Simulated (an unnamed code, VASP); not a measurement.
# Zn (Zinc): VASP beside the unnamed code, part 2 of 2

Wanted: the spread between two codes on one cell, functional and k mesh. The structure shown comes from an earlier run, which isn't shown and may have moved the atoms alone.

VASP 6.6.1 and the unnamed code.

So far: The structure; the unnamed code: elastic constants, PBEsol.

### Step 3. VASP: elastic constants, PBEsol

Level of this step: PBEsol; plane waves and PAW (Zn) (VASP).

The same cell, functional, mesh and smearing now go to VASP, with its own data sets.

Lines of VASP's logs that name or quote its potential files are left out.

Input file INCAR:

```
SYSTEM = Zn
PREC = Accurate
ENCUT = 500
EDIFF = 1E-08
NELM = 120
ISMEAR = 1
SIGMA = 0.25
LREAL = .FALSE.
ALGO = Normal
GGA = PS
NBANDS = 18
LORBIT = 11
LWAVE = .FALSE.
LCHARG = .FALSE.
ISIF = 3
IBRION = 6
NFREE = 2
POTIM = 0.015
NSW = 1
LASPH = .TRUE.
GGA_COMPAT = .FALSE.
KPAR = 2
```

Input file POSCAR:

```
Zn
1.0
    2.5998460440      0.0000000000      0.0000000000
   -1.2999230220      2.2515327200      0.0000000000
    0.0000000000      0.0000000000      4.8526598850
Zn
2
Direct
    0.3333333333      0.6666666667      0.2500000000
    0.6666666667      0.3333333333      0.7500000000
```

Input file KPOINTS:

```
Automatic mesh
0
Gamma
27 27 12
0 0 0
```

The projector-augmented-wave data sets are Zn (PBE family, release 64).

Started as:

```console
> mpirun -np 2 vasp_std
```

Numbers of over 12 decimals in the logs are rounded to 6 here.

The program printed:

```text
[banner, memory and clock lines left out]
running    2 mpi-ranks, on    1 nodes
 distrk:  each k-point on    1 cores,    2 groups
 distr:  one band on    1 cores,    1 groups

 POSCAR found type information on POSCAR Zn
 POSCAR found :  1 types and       2 ions
|                                                                             |
|               ----> ADVICE to this user running VASP <----                  |
|                                                                             |
|     You enforced a specific xc type in the INCAR file but a different       |
|     [... a line on the potential file left out ...]
|     I HOPE YOU KNOW WHAT YOU ARE DOING!                                     |
|                                                                             |

 LDA part: xc-table for (Slater+PW92), standard interpolation
 POSCAR, INCAR and KPOINTS ok, starting setup
 FFT: planning ... GRIDC
 FFT: planning ... GRID_SOFT
 FFT: planning ... GRID
 WAVECAR not read
 entering main loop
       N       E                     dE             d eps       ncg     rms          rms(c)
DAV:   1     0.103931946999E+03    0.10393E+03   -0.12226E+04 19732   0.209E+03
DAV:   2     0.518671947992E+00   -0.10341E+03   -0.10060E+03 19022   0.292E+02
DAV:   3    -0.348668519966E+01   -0.40054E+01   -0.39909E+01 21208   0.662E+01
DAV:   4    -0.350694036314E+01   -0.20255E-01   -0.20250E-01 20868   0.476E+00
DAV:   5    -0.350696550956E+01   -0.25146E-04   -0.25146E-04 20384   0.149E-01    0.482E+00
DAV:   6    -0.319509127690E+01    0.31187E+00   -0.13190E+00 20350   0.253E+01    0.339E+00
DAV:   7    -0.317946904026E+01    0.15622E-01   -0.47016E-02 24202   0.388E+00    0.176E+00
DAV:   8    -0.317182722482E+01    0.76418E-02   -0.21777E-03 25458   0.714E-01    0.568E-02
DAV:   9    -0.317178455747E+01    0.42667E-04   -0.25787E-04 25696   0.225E-01    0.324E-02
DAV:  10    -0.317178892770E+01   -0.43702E-05   -0.22060E-05 19522   0.429E-02    0.282E-03
DAV:  11    -0.317178878177E+01    0.14593E-06   -0.55028E-07 21120   0.116E-02    0.220E-03
DAV:  12    -0.317178849760E+01    0.28417E-06   -0.13877E-08 15492   0.220E-03    0.541E-04
DAV:  13    -0.317178851320E+01   -0.15600E-07   -0.88605E-09 10316   0.169E-03    0.567E-05
DAV:  14    -0.317178851319E+01    0.18645E-10   -0.17998E-09 10082   0.376E-04
   1 F= -.31717885E+01 E0= -.31725397E+01  d E =0.225352E-02
[... from here on, the cycles between the ionic steps are left out ...]
   2 F= -.31690968E+01 E0= -.31697576E+01  d E =0.198239E-02
   3 F= -.31653247E+01 E0= -.31660295E+01  d E =0.211432E-02
   8 F= -.31699775E+01 E0= -.31706746E+01  d E =0.209115E-02
   9 F= -.31699800E+01 E0= -.31706770E+01  d E =0.209115E-02
  10 F= -.31706945E+01 E0= -.31713904E+01  d E =0.208763E-02
  11 F= -.31706945E+01 E0= -.31713904E+01  d E =0.208763E-02
  12 F= -.31706897E+01 E0= -.31713877E+01  d E =0.209426E-02
  13 F= -.31706897E+01 E0= -.31713877E+01  d E =0.209426E-02
  14 F= -.31717057E+01 E0= -.31724571E+01  d E =0.225416E-02
  15 F= -.31717056E+01 E0= -.31724570E+01  d E =0.225416E-02
  16 F= -.31714666E+01 E0= -.31722175E+01  d E =0.225254E-02
 Finite differences progress:
  Degree of freedom:   8/  8
  Displacement:        1/  2
  Total:              15/ 16
 bond charge predicted
       N       E                     dE             d eps       ncg     rms          rms(c)
DAV:   1    -0.317101000730E+01    0.45662E-03   -0.36220E+00 30736   0.144E+01    0.752E-02
DAV:   2    -0.317150821405E+01   -0.49821E-03   -0.55880E-03 30360   0.779E-01    0.437E-02
DAV:   3    -0.317147157915E+01    0.36635E-04   -0.49699E-05 34584   0.953E-02    0.138E-02
DAV:   4    -0.317146692206E+01    0.46571E-05   -0.87658E-06 33942   0.402E-02    0.242E-03
DAV:   5    -0.317146666040E+01    0.26166E-06   -0.66856E-07 32336   0.811E-03    0.864E-04
DAV:   6    -0.317146663037E+01    0.30031E-07   -0.53316E-08 31650   0.222E-03    0.278E-04
DAV:   7    -0.317146663183E+01   -0.14543E-08   -0.46333E-09 16728   0.730E-04
  17 F= -.31714666E+01 E0= -.31722175E+01  d E =0.225254E-02
 Finite differences progress:
  Degree of freedom:   8/  8
  Displacement:        2/  2
  Total:              16/ 16
```

Parts of OUTCAR (step 3):

```text
ion  position               nearest neighbor table
   1  0.333  0.667  0.250-   2 2.85   2 2.85   2 2.85   2 2.85   2 2.85   2 2.85
   2  0.667  0.333  0.750-   1 2.85   1 2.85   1 2.85   1 2.85   1 2.85   1 2.85

  LATTYP: Found a hexagonal cell.
 ALAT       =     2.5998460440
 C/A-ratio  =     1.8665181718

 Subroutine GETGRP returns: Found 24 space group operations
 (whereof 12 operations were pure point group operations)

The static configuration has the point symmetry D_3d.
 The point group associated with its full space group is D_6h.

 Found    525 irreducible k-points:

   k-points           NKPTS =    525   k-points in BZ     NKDIM =    525   number of bands    NBANDS=     18

   dimension x,y,z NGX =    20 NGY =   20 NGZ =   36
   dimension x,y,z NGXF=    40 NGYF=   40 NGZF=   72

   ENCUT  =  500.0 eV  36.75 Ry    6.06 a.u.   4.74  4.74  8.85*2*pi/ulx,y,z

   NELECT =      24.0000    total number of electrons

 k-points in reciprocal lattice and weights: Automatic mesh
   0.00000000  0.00000000  0.00000000       0.000
   0.03703704  0.00000000  0.00000000       0.001
   0.07407407  0.00000000  0.00000000       0.001
   0.11111111 -0.00000000  0.00000000       0.001
   0.14814815 -0.00000000  0.00000000       0.001
   0.18518519  0.00000000  0.00000000       0.001
   0.22222222 -0.00000000  0.00000000       0.001
   0.25925926 -0.00000000  0.00000000       0.001
   0.29629630  0.00000000  0.00000000       0.001
[...]
0.33333333  0.29629630  0.50000000       0.001
   0.33333333  0.33333333  0.50000000       0.000

 average (electrostatic) potential at core
       1 -36.4029       2 -36.4029

 E-fermi :   3.4528

 k-point     1 :       0.0000    0.0000    0.0000
  band No.  band energies     occupation
    ...
      9      -3.9612      2.00000
     10      -3.7299      2.00000
     11      -3.7299      2.00000
     12      -0.5902      2.00000
     13       0.3956      2.00000
     14      17.4854      0.00000
     15      21.2515      0.00000
     16      21.8764      0.00000
     17      21.8764      0.00000
     18      23.3379      0.00000

 k-point     2 :       0.0370    0.0000    0.0000
  band No.  band energies     occupation
    ...
      9      -3.9656      2.00000
     10      -3.7613      2.00000
     11      -3.7293      2.00000
     12      -0.5151      2.00000
     13       0.4161      2.00000
     14      17.5337      0.00000
     15      20.7969      0.00000
     16      21.2924      0.00000
     17      21.3323      0.00000
     18      22.6641      0.00000

 k-point     3 :       0.0741    0.0000    0.0000
  band No.  band energies     occupation
    ...
      9      -3.9783      2.00000
     10      -3.8427      2.00000
     11      -3.7280      2.00000
     12      -0.2990      2.00000
     13       0.4789      2.00000
     14      17.6766      0.00000
     15      19.0398      0.00000
     16      20.4075      0.00000
     17      21.1951      0.00000
     18      22.1740      0.00000

  Total        0.0989521      0.0989521      0.0537571      0.0000000      0.0000000      0.0000000
  in kB        5.5812272      5.5812272      3.0320809      0.0000000      0.0000000      0.0000000
  external PRESSURE =       4.7315117 kB  Pullay stress =       0.0000000 kB

  energy-cutoff  :      500.00
  volume of cell :       28.41
      direct lattice vectors                 reciprocal lattice vectors
     2.599846044  0.000000000  0.000000000     0.384638161  0.222070946  0.000000000
    -1.299923022  2.251532720  0.000000000     0.000000000  0.444141891  0.000000000
     0.000000000  0.000000000  4.852659885     0.000000000  0.000000000  0.206072551

 POSITION                                       TOTAL-FORCE (eV/Angst)
 -----------------------------------------------------------------------------------
     -0.00000      1.50102      1.19816         0.000000     -0.000000      0.042145
      1.29992      0.75051      3.63949        -0.000000      0.000000     -0.042145
 -----------------------------------------------------------------------------------
    total drift:                                0.000000      0.000001     -0.000317

  FREE ENERGIE OF THE ION-ELECTRON SYSTEM (eV)
  ---------------------------------------------------
  free  energy   TOTEN  =        -3.1714666318 eV

  energy  without entropy=       -3.1737191706  energy(sigma->0) =       -3.17221748

  SYMMETRIZED ELASTIC MODULI (kBar)
 Direction    XX          YY          ZZ          XY          YZ          ZX
 --------------------------------------------------------------------------------
 XX        2289.6742    473.3485    486.3487      0.0000      0.0000     -0.0000
 YY         473.3485   2289.6742    486.3487      0.0000      0.0000      0.0000
 ZZ         486.3487    486.3487   1082.8545     -0.0000     -0.0000      0.0000
 XY          -0.0000      0.0000     -0.0000    908.1629     -0.0000      0.0000
 YZ           0.0000      0.0000     -0.0000      0.0000    542.5663      0.0000
 ZX           0.0000      0.0000      0.0000      0.0000      0.0000    542.5663
 --------------------------------------------------------------------------------

 Eigenvectors and eigenvalues of the dynamical matrix
 ----------------------------------------------------

   1 f  =    4.582490 THz    28.792634 2PiTHz  152.855416 cm-1    18.951648 meV
             X         Y         Z           dx          dy          dz
     -0.000000  1.501022  1.213165    -0.000000    0.000000    0.707107
      1.299923  0.750511  3.639495     0.000000    0.000000   -0.707107

   2 f  =    2.290608 THz    14.392312 2PiTHz   76.406444 cm-1     9.473187 meV
             X         Y         Z           dx          dy          dz
     -0.000000  1.501022  1.213165     0.707107    0.000000    0.000000
      1.299923  0.750511  3.639495    -0.707107   -0.000000    0.000000

   3 f  =    2.290608 THz    14.392312 2PiTHz   76.406444 cm-1     9.473187 meV
             X         Y         Z           dx          dy          dz
     -0.000000  1.501022  1.213165    -0.000000    0.707107   -0.000000
      1.299923  0.750511  3.639495    -0.000000   -0.707107    0.000000

   4 f  =    0.000000 THz     0.000000 2PiTHz    0.000000 cm-1     0.000000 meV
             X         Y         Z           dx          dy          dz
     -0.000000  1.501022  1.213165    -0.000000    0.707107   -0.000000
      1.299923  0.750511  3.639495    -0.000000    0.707107    0.000000

   5 f  =    0.000000 THz     0.000000 2PiTHz    0.000000 cm-1     0.000000 meV
             X         Y         Z           dx          dy          dz
     -0.000000  1.501022  1.213165    -0.000000    0.000000    0.707107
      1.299923  0.750511  3.639495     0.000000    0.000000    0.707107

   6 f/i=    0.000000 THz     0.000000 2PiTHz    0.000001 cm-1     0.000000 meV
             X         Y         Z           dx          dy          dz
     -0.000000  1.501022  1.213165     0.707107    0.000000   -0.000000
      1.299923  0.750511  3.639495     0.707107    0.000000    0.000000

 ELASTIC MODULI CONTR FROM IONIC RELAXATION (kBar)
 Direction    XX          YY          ZZ          XY          YZ          ZX
 --------------------------------------------------------------------------------
 XX          -1.2280      1.2280     -0.0000     -0.0000      0.0000      0.0000
 YY           1.2280     -1.2280      0.0000      0.0000      0.0000      0.0000
 ZZ          -0.0000      0.0000     -0.0000     -0.0000      0.0000      0.0000
 XY          -0.0000      0.0000     -0.0000     -1.2280      0.0000      0.0000
 YZ           0.0000      0.0000      0.0000      0.0000      0.0000      0.0000
 ZX           0.0000      0.0000      0.0000      0.0000      0.0000      0.0000
 --------------------------------------------------------------------------------

 TOTAL ELASTIC MODULI (kBar)
 Direction    XX          YY          ZZ          XY          YZ          ZX
 --------------------------------------------------------------------------------
 XX        2288.4462    474.5764    486.3487     -0.0000      0.0000     -0.0000
 YY         474.5764   2288.4462    486.3487      0.0000      0.0000      0.0000
 ZZ         486.3487    486.3487   1082.8545     -0.0000     -0.0000      0.0000
 XY          -0.0000      0.0000     -0.0000    906.9349     -0.0000      0.0000
 YZ           0.0000      0.0000     -0.0000      0.0000    542.5663      0.0000
 ZX           0.0000      0.0000      0.0000      0.0000      0.0000    542.5663
 --------------------------------------------------------------------------------

 total charge
# of ion       s       p       d       tot
------------------------------------------
    1        0.604   0.500   9.723  10.827
    2        0.604   0.500   9.723  10.827
--------------------------------------------------
tot          1.208   1.000  19.446  21.654

[... 3 further parts left out ...]
```

The last energy, forces, stress and levels in OUTCAR belong to the last displaced cell, not to the cell of POSCAR.

Levels, forces or a CONTCAR printed for this step are those of its last displaced cell, not of the structure at rest.

### Step 4. Comparison

Known differences besides the potentials themselves: the cutoff is 550 eV in the unnamed code and 500 eV in VASP; the unnamed code makes its cores anew for this functional, VASP keeps those of its PBE data sets; VASP takes each elastic constant from one size of strain, the unnamed code from those that its log lists. Total energies have different zeros and are not compared.

Compared:

```csv
quantity,unnamed code,VASP,difference
C11 (GPa),225.8,228.8,-1.33 %
C22 (GPa),225.8,228.8,-1.33 %
C33 (GPa),108.0,108.3,-0.27 %
C12 (GPa),45.8,47.5,-3.58 %
C13 (GPa),47.0,48.6,-3.33 %
C23 (GPa),47.0,48.6,-3.33 %
C44 (GPa),54.6,54.3,+0.59 %
C55 (GPa),54.6,54.3,+0.59 %
C66 (GPa),90.0,90.7,-0.75 %
```

### Step 5. Summary of results

| Property | Result |
| --- | --- |
| difference in C12 (elastic constants, PBEsol) | -3.6 % |

The difference in C12 is -3.6 % (elastic constants, PBEsol), within the 5 % picked in this series as the mark of a large difference. Such differences can come from data sets, numerical settings and the points named under the comparisons, not from the functional's error against experiment.

[Lines on the potential files, build, host, timing and source positions are cut from VASP's logs without a mark.]

[Logs are printed without paths, hosts, clocks, repeated set-up lines and the standing remarks that a program may print on its own settings, such as how far it seeks lower states.]

[Hosts, paths, dates, database ids (printed as entryN), source tags and the programs' standing remarks are cut or masked in the printed files.]

[VASP runs that did not converge can be left out without a line of their own.]
